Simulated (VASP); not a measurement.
# Dynamics of SiMo3 at finite temperature, part 4 of 5

Wanted: temperature and structure of SiMo3 along a short trajectory. The start is a cell from a database of measured crystal structures.

VASP 6.6.1; PBE; plane waves and PAW (Mo, Si).

So far. Step 2 (Relax the host): The run ended after 3 ionic steps, 0.000 eV below its first step, once forces and stress met EDIFFG = -0.02.

**4. Molecular dynamics, ensemble nve, n steps 120**

INCAR, as its differences from that of step 3:

```diff
@@ -16,3 +16,3 @@
 IBRION = 0
-NSW = 90
+NSW = 120
 POTIM = 2
@@ -25,5 +25,5 @@
 NBLOCK = 1
-RANDOM_SEED = 567289 0 0
+RANDOM_SEED = 567290 0 0
 NWRITE = 1
-MDALGO = 3
-LANGEVIN_GAMMA = 10 10
+MDALGO = 1
+ANDERSEN_PROB = 0
```

Contents of POSCAR:

```
SiMo3
   1.00000000000000
    -4.8855322797999996    4.8855322797999996    4.8855322797999996
     4.8855322797999996   -4.8855322797999996    4.8855322797999996
     4.8855322797999996    4.8855322797999996   -4.8855322797999996
  Mo              Si
    24     8
Direct
     0.3784452401067117    0.1355489321602959    0.2443475142072576
     0.8637574046780007    0.5911408152598508    0.2065327072179324
     0.8995052637930587    0.1259828816495069    0.7319281178839804
     0.3750849544392907    0.6100765394099474    0.7159412048363619
     0.6287928073217366    0.3665046390658349    0.2282299971785094
     0.1249542833759271    0.8569702103382589    0.2051467440828852
     0.1425295612506650    0.3836607327773012    0.7665744086671468
     0.6530626529716989    0.8807612580944432    0.7497800635903799
     0.1305499610263452    0.2569850187891093    0.3652863218257625
     0.6369301858061428    0.7562672145350111    0.3643493238144350
     0.6284869451524591    0.2390303326110061    0.8421826509290962
     0.1197449105793024    0.7431485971803623    0.8428656068652218
     0.2474936149190961    0.6295502833449065    0.3568049093043207
     0.7642466552762707    0.1328564403246839    0.3700308075575054
     0.7451384258851250    0.6198008969184831    0.8528945391288957
     0.2690355593514739    0.1318212269364073    0.8630104656724918
     0.3676301332493183    0.2315996067022254    0.5977206354459105
     0.9040724462123918    0.7524659031713089    0.6199989482986200
     0.8795199831723644    0.2661195267074916    0.0997167735930977
     0.3852475573686087    0.7574499375032547    0.1317286671684870
     0.2608355102194322    0.3638930153908609    0.1138387107972217
     0.7456955083767370    0.8621213593733839    0.1081890803748465
     0.7444039796245174    0.3732570137840608    0.5817831275709476
     0.2677723175476873    0.8661303854404639    0.6084620671037578
     0.5125238942187855    0.5149080608297703    0.4874353509900028
     0.0037065394655981   -0.0013218664185122    0.4814988935692159
    -0.0153213563864413    0.4882474983914356   -0.0277961137747994
     0.5110853901954593    0.0032957082501036   -0.0112836062707788
     0.0055106676783636    0.0101180522284295   -0.0131326720417786
     0.5229482561006223    0.4876252301230017   -0.0044703900007974
     0.5015694554388195    0.0226692965928540    0.4943524825323430
    -0.0003957744312050    0.4664978547534026    0.4551310139783193

  0.10367109E-02  0.24209121E-02  0.80208177E-03
 -0.32781386E-02  0.37147946E-02 -0.13754261E-02
 -0.83857739E-03  0.42950793E-02 -0.55509510E-03
  0.81098919E-02 -0.80386720E-03  0.17856227E-03
  0.16232724E-02 -0.22547080E-02 -0.29926905E-02
 -0.53266875E-02  0.26671538E-02  0.47677958E-02
  0.23285903E-02  0.43405409E-02 -0.24471564E-02
 -0.67529277E-02  0.81341873E-02  0.12608539E-02
  0.21161649E-02  0.37531081E-02  0.14964964E-02
 -0.84487535E-03  0.15844492E-02  0.47998615E-02
  0.15063147E-02  0.22683286E-02 -0.91331076E-03
 -0.19224567E-02  0.25166422E-02  0.56982908E-02
 -0.22974535E-02 -0.55290997E-03 -0.20253248E-02
 -0.15661078E-02  0.12076099E-02  0.20750711E-03
 -0.52503281E-03  0.23713246E-02 -0.74789362E-03
 -0.10350548E-02 -0.40322075E-03  0.31825513E-02
 -0.54488303E-03 -0.32230164E-02  0.42616501E-03
 -0.34782520E-02  0.18992622E-02 -0.23501629E-02
  0.68138108E-03 -0.10519531E-02  0.22592358E-02
 -0.47644287E-02 -0.24110621E-02 -0.23109941E-02
 -0.34247062E-02 -0.56244967E-03  0.15813726E-02
  0.62292154E-03  0.61218623E-03 -0.31292650E-02
 -0.32408079E-02 -0.32727431E-02  0.86034289E-02
  0.14246019E-02  0.29715784E-02  0.44534377E-02
  0.12136984E-02  0.66707842E-02 -0.79053121E-02
  0.54088803E-02  0.40291206E-02  0.57727357E-02
 -0.28418377E-02 -0.35418318E-02 -0.78552513E-02
 -0.72139168E-02  0.26585363E-02  0.18353762E-04
  0.36883738E-02 -0.65796858E-02 -0.24285838E-03
 -0.20275235E-02  0.31513887E-02 -0.23041123E-02
  0.14346261E-02 -0.22239950E-03  0.46631289E-02
  0.60237132E-02 -0.62483341E-02 -0.11867753E-01

           1
   2.00000000000000
  0.10000000E+01  0.00000000E+00  0.00000000E+00  0.00000000E+00
  0.37910494E+00  0.13592531E+00  0.24505524E+00
  0.86423624E+00  0.59018830E+00  0.20662208E+00
  0.90027079E+00  0.12569762E+00  0.73263562E+00
  0.37495696E+00  0.61177307E+00  0.71743665E+00
  0.62771874E+00  0.36622434E+00  0.22810075E+00
  0.12647611E+00  0.85685581E+00  0.20460237E+00
  0.14291711E+00  0.38363646E+00  0.76793949E+00
  0.65498569E+00  0.87963711E+00  0.75006279E+00
  0.13162448E+00  0.25772448E+00  0.36648768E+00
  0.63823696E+00  0.75707674E+00  0.36450070E+00
  0.62876430E+00  0.23915171E+00  0.84295527E+00
  0.12142639E+00  0.74392146E+00  0.84298723E+00
  0.24696589E+00  0.62866547E+00  0.35622148E+00
  0.76453631E+00  0.13257835E+00  0.36995743E+00
  0.74547072E+00  0.61954035E+00  0.85327245E+00
  0.26960445E+00  0.13226079E+00  0.86271607E+00
  0.36705766E+00  0.23157531E+00  0.59694940E+00
  0.90398015E+00  0.75127291E+00  0.61967575E+00
  0.87976710E+00  0.26672143E+00  0.99640923E-01
  0.38428102E+00  0.75600170E+00  0.13025994E+00
  0.26104407E+00  0.36351571E+00  0.11302260E+00
  0.74518030E+00  0.86160835E+00  0.10844189E+00
  0.74549510E+00  0.37435467E+00  0.58044989E+00
  0.26929211E+00  0.86733354E+00  0.60936190E+00
  0.51227120E+00  0.51353838E+00  0.48904919E+00
  0.57128421E-02  0.96685369E-03  0.48343072E+00
  0.98234582E+00  0.48605795E+00  0.97089724E+00
  0.51163331E+00  0.18228773E-02  0.98778397E+00
  0.41141885E-02  0.10823301E-01  0.98627552E+00
  0.52312168E+00  0.48673860E+00  0.99575965E+00
  0.50247841E+00  0.23917422E-01  0.49460061E+00
  0.99589612E+00  0.46530166E+00  0.45508504E+00
  0.00000000E+00  0.00000000E+00  0.00000000E+00
  0.00000000E+00  0.00000000E+00  0.00000000E+00
  0.00000000E+00  0.00000000E+00  0.00000000E+00
  0.00000000E+00  0.00000000E+00  0.00000000E+00
  0.00000000E+00  0.00000000E+00  0.00000000E+00
  0.00000000E+00  0.00000000E+00  0.00000000E+00
  0.00000000E+00  0.00000000E+00  0.00000000E+00
  0.00000000E+00  0.00000000E+00  0.00000000E+00
  0.00000000E+00  0.00000000E+00  0.00000000E+00
  0.00000000E+00  0.00000000E+00  0.00000000E+00
  0.00000000E+00  0.00000000E+00  0.00000000E+00
  0.00000000E+00  0.00000000E+00  0.00000000E+00
  0.00000000E+00  0.00000000E+00  0.00000000E+00
  0.00000000E+00  0.00000000E+00  0.00000000E+00
  0.00000000E+00  0.00000000E+00  0.00000000E+00
  0.00000000E+00  0.00000000E+00  0.00000000E+00
  0.00000000E+00  0.00000000E+00  0.00000000E+00
  0.00000000E+00  0.00000000E+00  0.00000000E+00
  0.00000000E+00  0.00000000E+00  0.00000000E+00
  0.00000000E+00  0.00000000E+00  0.00000000E+00
  0.00000000E+00  0.00000000E+00  0.00000000E+00
  0.00000000E+00  0.00000000E+00  0.00000000E+00
  0.00000000E+00  0.00000000E+00  0.00000000E+00
  0.00000000E+00  0.00000000E+00  0.00000000E+00
  0.00000000E+00  0.00000000E+00  0.00000000E+00
  0.00000000E+00  0.00000000E+00  0.00000000E+00
  0.00000000E+00  0.00000000E+00  0.00000000E+00
  0.00000000E+00  0.00000000E+00  0.00000000E+00
  0.00000000E+00  0.00000000E+00  0.00000000E+00
  0.00000000E+00  0.00000000E+00  0.00000000E+00
  0.00000000E+00  0.00000000E+00  0.00000000E+00
  0.00000000E+00  0.00000000E+00  0.00000000E+00
  0.00000000E+00  0.00000000E+00  0.00000000E+00
  0.00000000E+00  0.00000000E+00  0.00000000E+00
  0.00000000E+00  0.00000000E+00  0.00000000E+00
  0.00000000E+00  0.00000000E+00  0.00000000E+00
  0.00000000E+00  0.00000000E+00  0.00000000E+00
  0.00000000E+00  0.00000000E+00  0.00000000E+00
  0.00000000E+00  0.00000000E+00  0.00000000E+00
  0.00000000E+00  0.00000000E+00  0.00000000E+00
  0.00000000E+00  0.00000000E+00  0.00000000E+00
  0.00000000E+00  0.00000000E+00  0.00000000E+00
  0.00000000E+00  0.00000000E+00  0.00000000E+00
  0.00000000E+00  0.00000000E+00  0.00000000E+00
  0.00000000E+00  0.00000000E+00  0.00000000E+00
  0.00000000E+00  0.00000000E+00  0.00000000E+00
  0.00000000E+00  0.00000000E+00  0.00000000E+00
  0.00000000E+00  0.00000000E+00  0.00000000E+00
  0.00000000E+00  0.00000000E+00  0.00000000E+00
  0.00000000E+00  0.00000000E+00  0.00000000E+00
  0.00000000E+00  0.00000000E+00  0.00000000E+00
  0.00000000E+00  0.00000000E+00  0.00000000E+00
  0.00000000E+00  0.00000000E+00  0.00000000E+00
  0.00000000E+00  0.00000000E+00  0.00000000E+00
  0.00000000E+00  0.00000000E+00  0.00000000E+00
  0.00000000E+00  0.00000000E+00  0.00000000E+00
  0.00000000E+00  0.00000000E+00  0.00000000E+00
  0.00000000E+00  0.00000000E+00  0.00000000E+00
  0.00000000E+00  0.00000000E+00  0.00000000E+00
  0.00000000E+00  0.00000000E+00  0.00000000E+00
  0.00000000E+00  0.00000000E+00  0.00000000E+00
  0.00000000E+00  0.00000000E+00  0.00000000E+00
  0.00000000E+00  0.00000000E+00  0.00000000E+00
  0.00000000E+00  0.00000000E+00  0.00000000E+00
```

KPOINTS is that of step 3.

Launch:

```sh
> mpirun -np 4 vasp_std
```

What it wrote:

```text
[banner, memory and clock lines left out]
running    4 mpi-ranks, on    1 nodes
 distrk:  each k-point on    1 cores,    4 groups
 distr:  one band on    1 cores,    1 groups

 POSCAR found type information on POSCAR MoSi
 POSCAR found :  2 types and      32 ions
 LDA part: xc-table for (Slater+PW92), standard interpolation
|                                                                             |
|           W    W    AA    RRRRR   N    N  II  N    N   GGGG   !!!           |
|           W    W   A  A   R    R  NN   N  II  NN   N  G    G  !!!           |
|           W    W  A    A  R    R  N N  N  II  N N  N  G       !!!           |
|           W WW W  AAAAAA  RRRRR   N  N N  II  N  N N  G  GGG   !            |
|           WW  WW  A    A  R   R   N   NN  II  N   NN  G    G                |
|           W    W  A    A  R    R  N    N  II  N    N   GGGG   !!!           |
|                                                                             |
|     The initial velocities result in a center-of-mass drift but there       |
|     must be no drift. The drift will be removed!                            |
|                                                                             |

 POSCAR, INCAR and KPOINTS ok, starting setup
 FFT: planning ... GRIDC
 FFT: planning ... GRID_SOFT
 FFT: planning ... GRID
 WAVECAR not read
 prediction of wavefunctions initialized - no I/O
 entering main loop
       N       E                     dE             d eps       ncg     rms          rms(c)
RMM:   1     0.823429965960E+03    0.82343E+03   -0.34636E+04   896   0.591E+02
RMM:   2     0.923871766245E+01   -0.81419E+03   -0.80983E+03   896   0.171E+02
RMM:   3    -0.196592181758E+03   -0.20583E+03   -0.19649E+03   896   0.792E+01
RMM:   4    -0.266661247139E+03   -0.70069E+02   -0.59445E+02   896   0.497E+01
RMM:   5    -0.296006393169E+03   -0.29345E+02   -0.26809E+02   896   0.307E+01
RMM:   6    -0.310632708058E+03   -0.14626E+02   -0.13628E+02   896   0.225E+01
RMM:   7    -0.318369921589E+03   -0.77372E+01   -0.73958E+01   896   0.153E+01
RMM:   8    -0.322792222958E+03   -0.44223E+01   -0.41856E+01   896   0.116E+01
RMM:   9    -0.328729268106E+03   -0.59370E+01   -0.57952E+01  2371   0.816E+00
RMM:  10    -0.329386170064E+03   -0.65690E+00   -0.60668E+00  2241   0.209E+00
RMM:  11    -0.329514647882E+03   -0.12848E+00   -0.81764E-01  2440   0.754E-01
RMM:  12    -0.329538073547E+03   -0.23426E-01   -0.18615E-01  2126   0.266E-01    0.886E+01
RMM:  13    -0.315786018436E+03    0.13752E+02   -0.42240E+01  3268   0.123E+01    0.358E+01
RMM:  14    -0.315359540673E+03    0.42648E+00   -0.23860E+01  3276   0.771E+00    0.116E+01
RMM:  15    -0.312650064198E+03    0.27095E+01   -0.13010E+01  3214   0.491E+00    0.439E+00
RMM:  16    -0.312502740731E+03    0.14732E+00   -0.78851E-01  2308   0.141E+00    0.155E+00
RMM:  17    -0.312455298479E+03    0.47442E-01   -0.11594E-01  1882   0.648E-01    0.764E-01
RMM:  18    -0.312458662202E+03   -0.33637E-02   -0.87723E-02  2037   0.460E-01    0.497E-01
RMM:  19    -0.312457488211E+03    0.11740E-02   -0.17431E-02  2004   0.245E-01    0.333E-01
RMM:  20    -0.312455530510E+03    0.19577E-02   -0.53476E-03  1987   0.129E-01    0.175E-01
RMM:  21    -0.312455361724E+03    0.16879E-03   -0.34331E-03  2087   0.831E-02    0.927E-02
RMM:  22    -0.312455405458E+03   -0.43733E-04   -0.50514E-04  1364   0.378E-02
      1 T=   994. E= -.30847360E+03 F= -.31245541E+03 E0= -.31214983E+03  EK= 0.39818E+01 SP= 0.00E+00 SK= 0.00E+00
 bond charge predicted
       N       E                     dE             d eps       ncg     rms          rms(c)
RMM:   1    -0.312213701084E+03    0.24166E+00   -0.72823E+00  1792   0.673E+00    0.654E-01
RMM:   2    -0.312249895438E+03   -0.36194E-01   -0.37989E-01  1793   0.192E+00    0.462E-01
RMM:   3    -0.312257013909E+03   -0.71185E-02   -0.87843E-02  1991   0.588E-01    0.355E-01
RMM:   4    -0.312258310547E+03   -0.12966E-02   -0.23791E-02  2284   0.277E-01    0.221E-01
RMM:   5    -0.312258378811E+03   -0.68264E-04   -0.49400E-03  1999   0.129E-01    0.848E-02
RMM:   6    -0.312258321493E+03    0.57319E-04   -0.14120E-03  2027   0.662E-02    0.300E-02
RMM:   7    -0.312258344637E+03   -0.23144E-04   -0.41887E-04  1250   0.317E-02
      2 T=   945. E= -.30847357E+03 F= -.31225834E+03 E0= -.31194854E+03  EK= 0.37848E+01 SP= 0.00E+00 SK= 0.00E+00
[... from here on, the cycles between the ionic steps are left out ...]
      3 T=   901. E= -.30847381E+03 F= -.31208238E+03 E0= -.31176864E+03  EK= 0.36086E+01 SP= 0.00E+00 SK= 0.00E+00
      5 T=   833. E= -.30847348E+03 F= -.31181166E+03 E0= -.31149201E+03  EK= 0.33382E+01 SP= 0.00E+00 SK= 0.00E+00
      7 T=   797. E= -.30847339E+03 F= -.31166780E+03 E0= -.31134537E+03  EK= 0.31944E+01 SP= 0.00E+00 SK= 0.00E+00
      9 T=   795. E= -.30847358E+03 F= -.31165852E+03 E0= -.31133620E+03  EK= 0.31849E+01 SP= 0.00E+00 SK= 0.00E+00
     11 T=   824. E= -.30847404E+03 F= -.31177560E+03 E0= -.31145498E+03  EK= 0.33016E+01 SP= 0.00E+00 SK= 0.00E+00
     13 T=   878. E= -.30847489E+03 F= -.31199180E+03 E0= -.31167353E+03  EK= 0.35169E+01 SP= 0.00E+00 SK= 0.00E+00
     15 T=   944. E= -.30847589E+03 F= -.31225895E+03 E0= -.31194342E+03  EK= 0.37831E+01 SP= 0.00E+00 SK= 0.00E+00
     17 T=  1009. E= -.30847677E+03 F= -.31251837E+03 E0= -.31220606E+03  EK= 0.40416E+01 SP= 0.00E+00 SK= 0.00E+00
     19 T=  1059. E= -.30847732E+03 F= -.31272068E+03 E0= -.31241191E+03  EK= 0.42434E+01 SP= 0.00E+00 SK= 0.00E+00
     21 T=  1089. E= -.30847747E+03 F= -.31284047E+03 E0= -.31253472E+03  EK= 0.43630E+01 SP= 0.00E+00 SK= 0.00E+00
     23 T=  1098. E= -.30847737E+03 F= -.31287846E+03 E0= -.31257437E+03  EK= 0.44011E+01 SP= 0.00E+00 SK= 0.00E+00
     25 T=  1093. E= -.30847712E+03 F= -.31285629E+03 E0= -.31255216E+03  EK= 0.43792E+01 SP= 0.00E+00 SK= 0.00E+00
     27 T=  1081. E= -.30847689E+03 F= -.31280715E+03 E0= -.31250172E+03  EK= 0.43303E+01 SP= 0.00E+00 SK= 0.00E+00
     29 T=  1071. E= -.30847671E+03 F= -.31276658E+03 E0= -.31245921E+03  EK= 0.42899E+01 SP= 0.00E+00 SK= 0.00E+00
     31 T=  1070. E= -.30847680E+03 F= -.31276436E+03 E0= -.31245515E+03  EK= 0.42876E+01 SP= 0.00E+00 SK= 0.00E+00
     33 T=  1083. E= -.30847701E+03 F= -.31281858E+03 E0= -.31250815E+03  EK= 0.43416E+01 SP= 0.00E+00 SK= 0.00E+00
     35 T=  1111. E= -.30847757E+03 F= -.31293108E+03 E0= -.31261983E+03  EK= 0.44535E+01 SP= 0.00E+00 SK= 0.00E+00
     37 T=  1149. E= -.30847851E+03 F= -.31308415E+03 E0= -.31277159E+03  EK= 0.46056E+01 SP= 0.00E+00 SK= 0.00E+00
     39 T=  1189. E= -.30847971E+03 F= -.31324277E+03 E0= -.31292789E+03  EK= 0.47631E+01 SP= 0.00E+00 SK= 0.00E+00
     41 T=  1218. E= -.30848076E+03 F= -.31336182E+03 E0= -.31304464E+03  EK= 0.48811E+01 SP= 0.00E+00 SK= 0.00E+00
     43 T=  1227. E= -.30848173E+03 F= -.31339699E+03 E0= -.31307838E+03  EK= 0.49153E+01 SP= 0.00E+00 SK= 0.00E+00
     45 T=  1207. E= -.30848241E+03 F= -.31331848E+03 E0= -.31299992E+03  EK= 0.48361E+01 SP= 0.00E+00 SK= 0.00E+00
     47 T=  1158. E= -.30848257E+03 F= -.31312207E+03 E0= -.31280427E+03  EK= 0.46395E+01 SP= 0.00E+00 SK= 0.00E+00
     49 T=  1086. E= -.30848219E+03 F= -.31283497E+03 E0= -.31251758E+03  EK= 0.43528E+01 SP= 0.00E+00 SK= 0.00E+00
     51 T=  1006. E= -.30848170E+03 F= -.31251302E+03 E0= -.31219498E+03  EK= 0.40313E+01 SP= 0.00E+00 SK= 0.00E+00
     53 T=   934. E= -.30848137E+03 F= -.31222276E+03 E0= -.31190370E+03  EK= 0.37414E+01 SP= 0.00E+00 SK= 0.00E+00
     55 T=   882. E= -.30848144E+03 F= -.31201621E+03 E0= -.31169667E+03  EK= 0.35348E+01 SP= 0.00E+00 SK= 0.00E+00
     57 T=   857. E= -.30848195E+03 F= -.31191582E+03 E0= -.31159729E+03  EK= 0.34339E+01 SP= 0.00E+00 SK= 0.00E+00
     59 T=   858. E= -.30848261E+03 F= -.31191914E+03 E0= -.31160218E+03  EK= 0.34365E+01 SP= 0.00E+00 SK= 0.00E+00
     61 T=   880. E= -.30848335E+03 F= -.31201041E+03 E0= -.31169418E+03  EK= 0.35271E+01 SP= 0.00E+00 SK= 0.00E+00
     63 T=   919. E= -.30848425E+03 F= -.31216688E+03 E0= -.31184958E+03  EK= 0.36826E+01 SP= 0.00E+00 SK= 0.00E+00
     65 T=   966. E= -.30848518E+03 F= -.31235771E+03 E0= -.31203843E+03  EK= 0.38725E+01 SP= 0.00E+00 SK= 0.00E+00
     67 T=  1013. E= -.30848621E+03 F= -.31254501E+03 E0= -.31222385E+03  EK= 0.40588E+01 SP= 0.00E+00 SK= 0.00E+00
     69 T=  1050. E= -.30848712E+03 F= -.31269264E+03 E0= -.31237036E+03  EK= 0.42055E+01 SP= 0.00E+00 SK= 0.00E+00
     71 T=  1071. E= -.30848782E+03 F= -.31277827E+03 E0= -.31245554E+03  EK= 0.42904E+01 SP= 0.00E+00 SK= 0.00E+00
     73 T=  1076. E= -.30848806E+03 F= -.31280106E+03 E0= -.31247830E+03  EK= 0.43130E+01 SP= 0.00E+00 SK= 0.00E+00
     75 T=  1071. E= -.30848803E+03 F= -.31278102E+03 E0= -.31245914E+03  EK= 0.42930E+01 SP= 0.00E+00 SK= 0.00E+00
     77 T=  1063. E= -.30848818E+03 F= -.31274845E+03 E0= -.31242904E+03  EK= 0.42603E+01 SP= 0.00E+00 SK= 0.00E+00
     79 T=  1059. E= -.30848841E+03 F= -.31273087E+03 E0= -.31241462E+03  EK= 0.42425E+01 SP= 0.00E+00 SK= 0.00E+00
     81 T=  1062. E= -.30848880E+03 F= -.31274440E+03 E0= -.31243043E+03  EK= 0.42556E+01 SP= 0.00E+00 SK= 0.00E+00
     83 T=  1074. E= -.30848936E+03 F= -.31279180E+03 E0= -.31247925E+03  EK= 0.43024E+01 SP= 0.00E+00 SK= 0.00E+00
     85 T=  1092. E= -.30848996E+03 F= -.31286541E+03 E0= -.31255402E+03  EK= 0.43754E+01 SP= 0.00E+00 SK= 0.00E+00
     87 T=  1113. E= -.30849067E+03 F= -.31295147E+03 E0= -.31264177E+03  EK= 0.44608E+01 SP= 0.00E+00 SK= 0.00E+00
     89 T=  1134. E= -.30849133E+03 F= -.31303367E+03 E0= -.31272661E+03  EK= 0.45423E+01 SP= 0.00E+00 SK= 0.00E+00
     91 T=  1149. E= -.30849209E+03 F= -.31309464E+03 E0= -.31279090E+03  EK= 0.46026E+01 SP= 0.00E+00 SK= 0.00E+00
     93 T=  1154. E= -.30849278E+03 F= -.31311658E+03 E0= -.31281598E+03  EK= 0.46238E+01 SP= 0.00E+00 SK= 0.00E+00
     95 T=  1146. E= -.30849335E+03 F= -.31308502E+03 E0= -.31278627E+03  EK= 0.45917E+01 SP= 0.00E+00 SK= 0.00E+00
     97 T=  1123. E= -.30849373E+03 F= -.31299456E+03 E0= -.31269607E+03  EK= 0.45008E+01 SP= 0.00E+00 SK= 0.00E+00
     99 T=  1088. E= -.30849382E+03 F= -.31285498E+03 E0= -.31255528E+03  EK= 0.43612E+01 SP= 0.00E+00 SK= 0.00E+00
    101 T=  1048. E= -.30849355E+03 F= -.31269457E+03 E0= -.31239290E+03  EK= 0.42010E+01 SP= 0.00E+00 SK= 0.00E+00
    103 T=  1014. E= -.30849338E+03 F= -.31255457E+03 E0= -.31225109E+03  EK= 0.40612E+01 SP= 0.00E+00 SK= 0.00E+00
    105 T=   993. E= -.30849357E+03 F= -.31247346E+03 E0= -.31216897E+03  EK= 0.39799E+01 SP= 0.00E+00 SK= 0.00E+00
    107 T=   992. E= -.30849424E+03 F= -.31246882E+03 E0= -.31216398E+03  EK= 0.39746E+01 SP= 0.00E+00 SK= 0.00E+00
    109 T=  1006. E= -.30849533E+03 F= -.31252721E+03 E0= -.31222145E+03  EK= 0.40319E+01 SP= 0.00E+00 SK= 0.00E+00
    111 T=  1027. E= -.30849643E+03 F= -.31261031E+03 E0= -.31230216E+03  EK= 0.41139E+01 SP= 0.00E+00 SK= 0.00E+00
    113 T=  1042. E= -.30849735E+03 F= -.31267375E+03 E0= -.31236198E+03  EK= 0.41764E+01 SP= 0.00E+00 SK= 0.00E+00
    115 T=  1045. E= -.30849797E+03 F= -.31268442E+03 E0= -.31236933E+03  EK= 0.41865E+01 SP= 0.00E+00 SK= 0.00E+00
    117 T=  1031. E= -.30849828E+03 F= -.31262804E+03 E0= -.31231096E+03  EK= 0.41298E+01 SP= 0.00E+00 SK= 0.00E+00
    119 T=  1001. E= -.30849836E+03 F= -.31250862E+03 E0= -.31219121E+03  EK= 0.40103E+01 SP= 0.00E+00 SK= 0.00E+00
 bond charge predicted
 prediction of wavefunctions
       N       E                     dE             d eps       ncg     rms          rms(c)
RMM:   1    -0.312429515505E+03    0.79041E-01   -0.10322E-01  2439   0.357E-01    0.204E-02
RMM:   2    -0.312430677878E+03   -0.11624E-02   -0.11225E-02  2191   0.166E-01    0.104E-02
RMM:   3    -0.312430896658E+03   -0.21878E-03   -0.20375E-03  1803   0.519E-02    0.773E-03
RMM:   4    -0.312430968280E+03   -0.71621E-04   -0.63087E-04  1256   0.255E-02
    120 T=   981. E= -.30849840E+03 F= -.31243097E+03 E0= -.31211369E+03  EK= 0.39326E+01 SP= 0.00E+00 SK= 0.00E+00
Information: wavefunction orthogonal band  109  0.8941
Information: wavefunction orthogonal band  111  0.8894
Information: wavefunction orthogonal band  112  0.8598
 bond charge predicted
 prediction of wavefunctions
 wavefunctions rotated
```

Elapsed: 18 min, on 4 MPI ranks of AMD EPYC 9R45, shared host; peak memory 1.4 GiB; 64 min of CPU time.

[end of part 4 of 5]

[Lines on the potential files, build, host, timing and source positions are cut from VASP's logs without a mark.]

[Logs are printed without paths, hosts, clocks, repeated set-up lines and the standing remarks that a program may print on its own settings, such as how far it seeks lower states.]

[Hosts, paths, dates, database ids (printed as entryN), source tags and the programs' standing remarks are cut or masked in the printed files.]

[Runs that stopped without an error message from VASP are left out.]
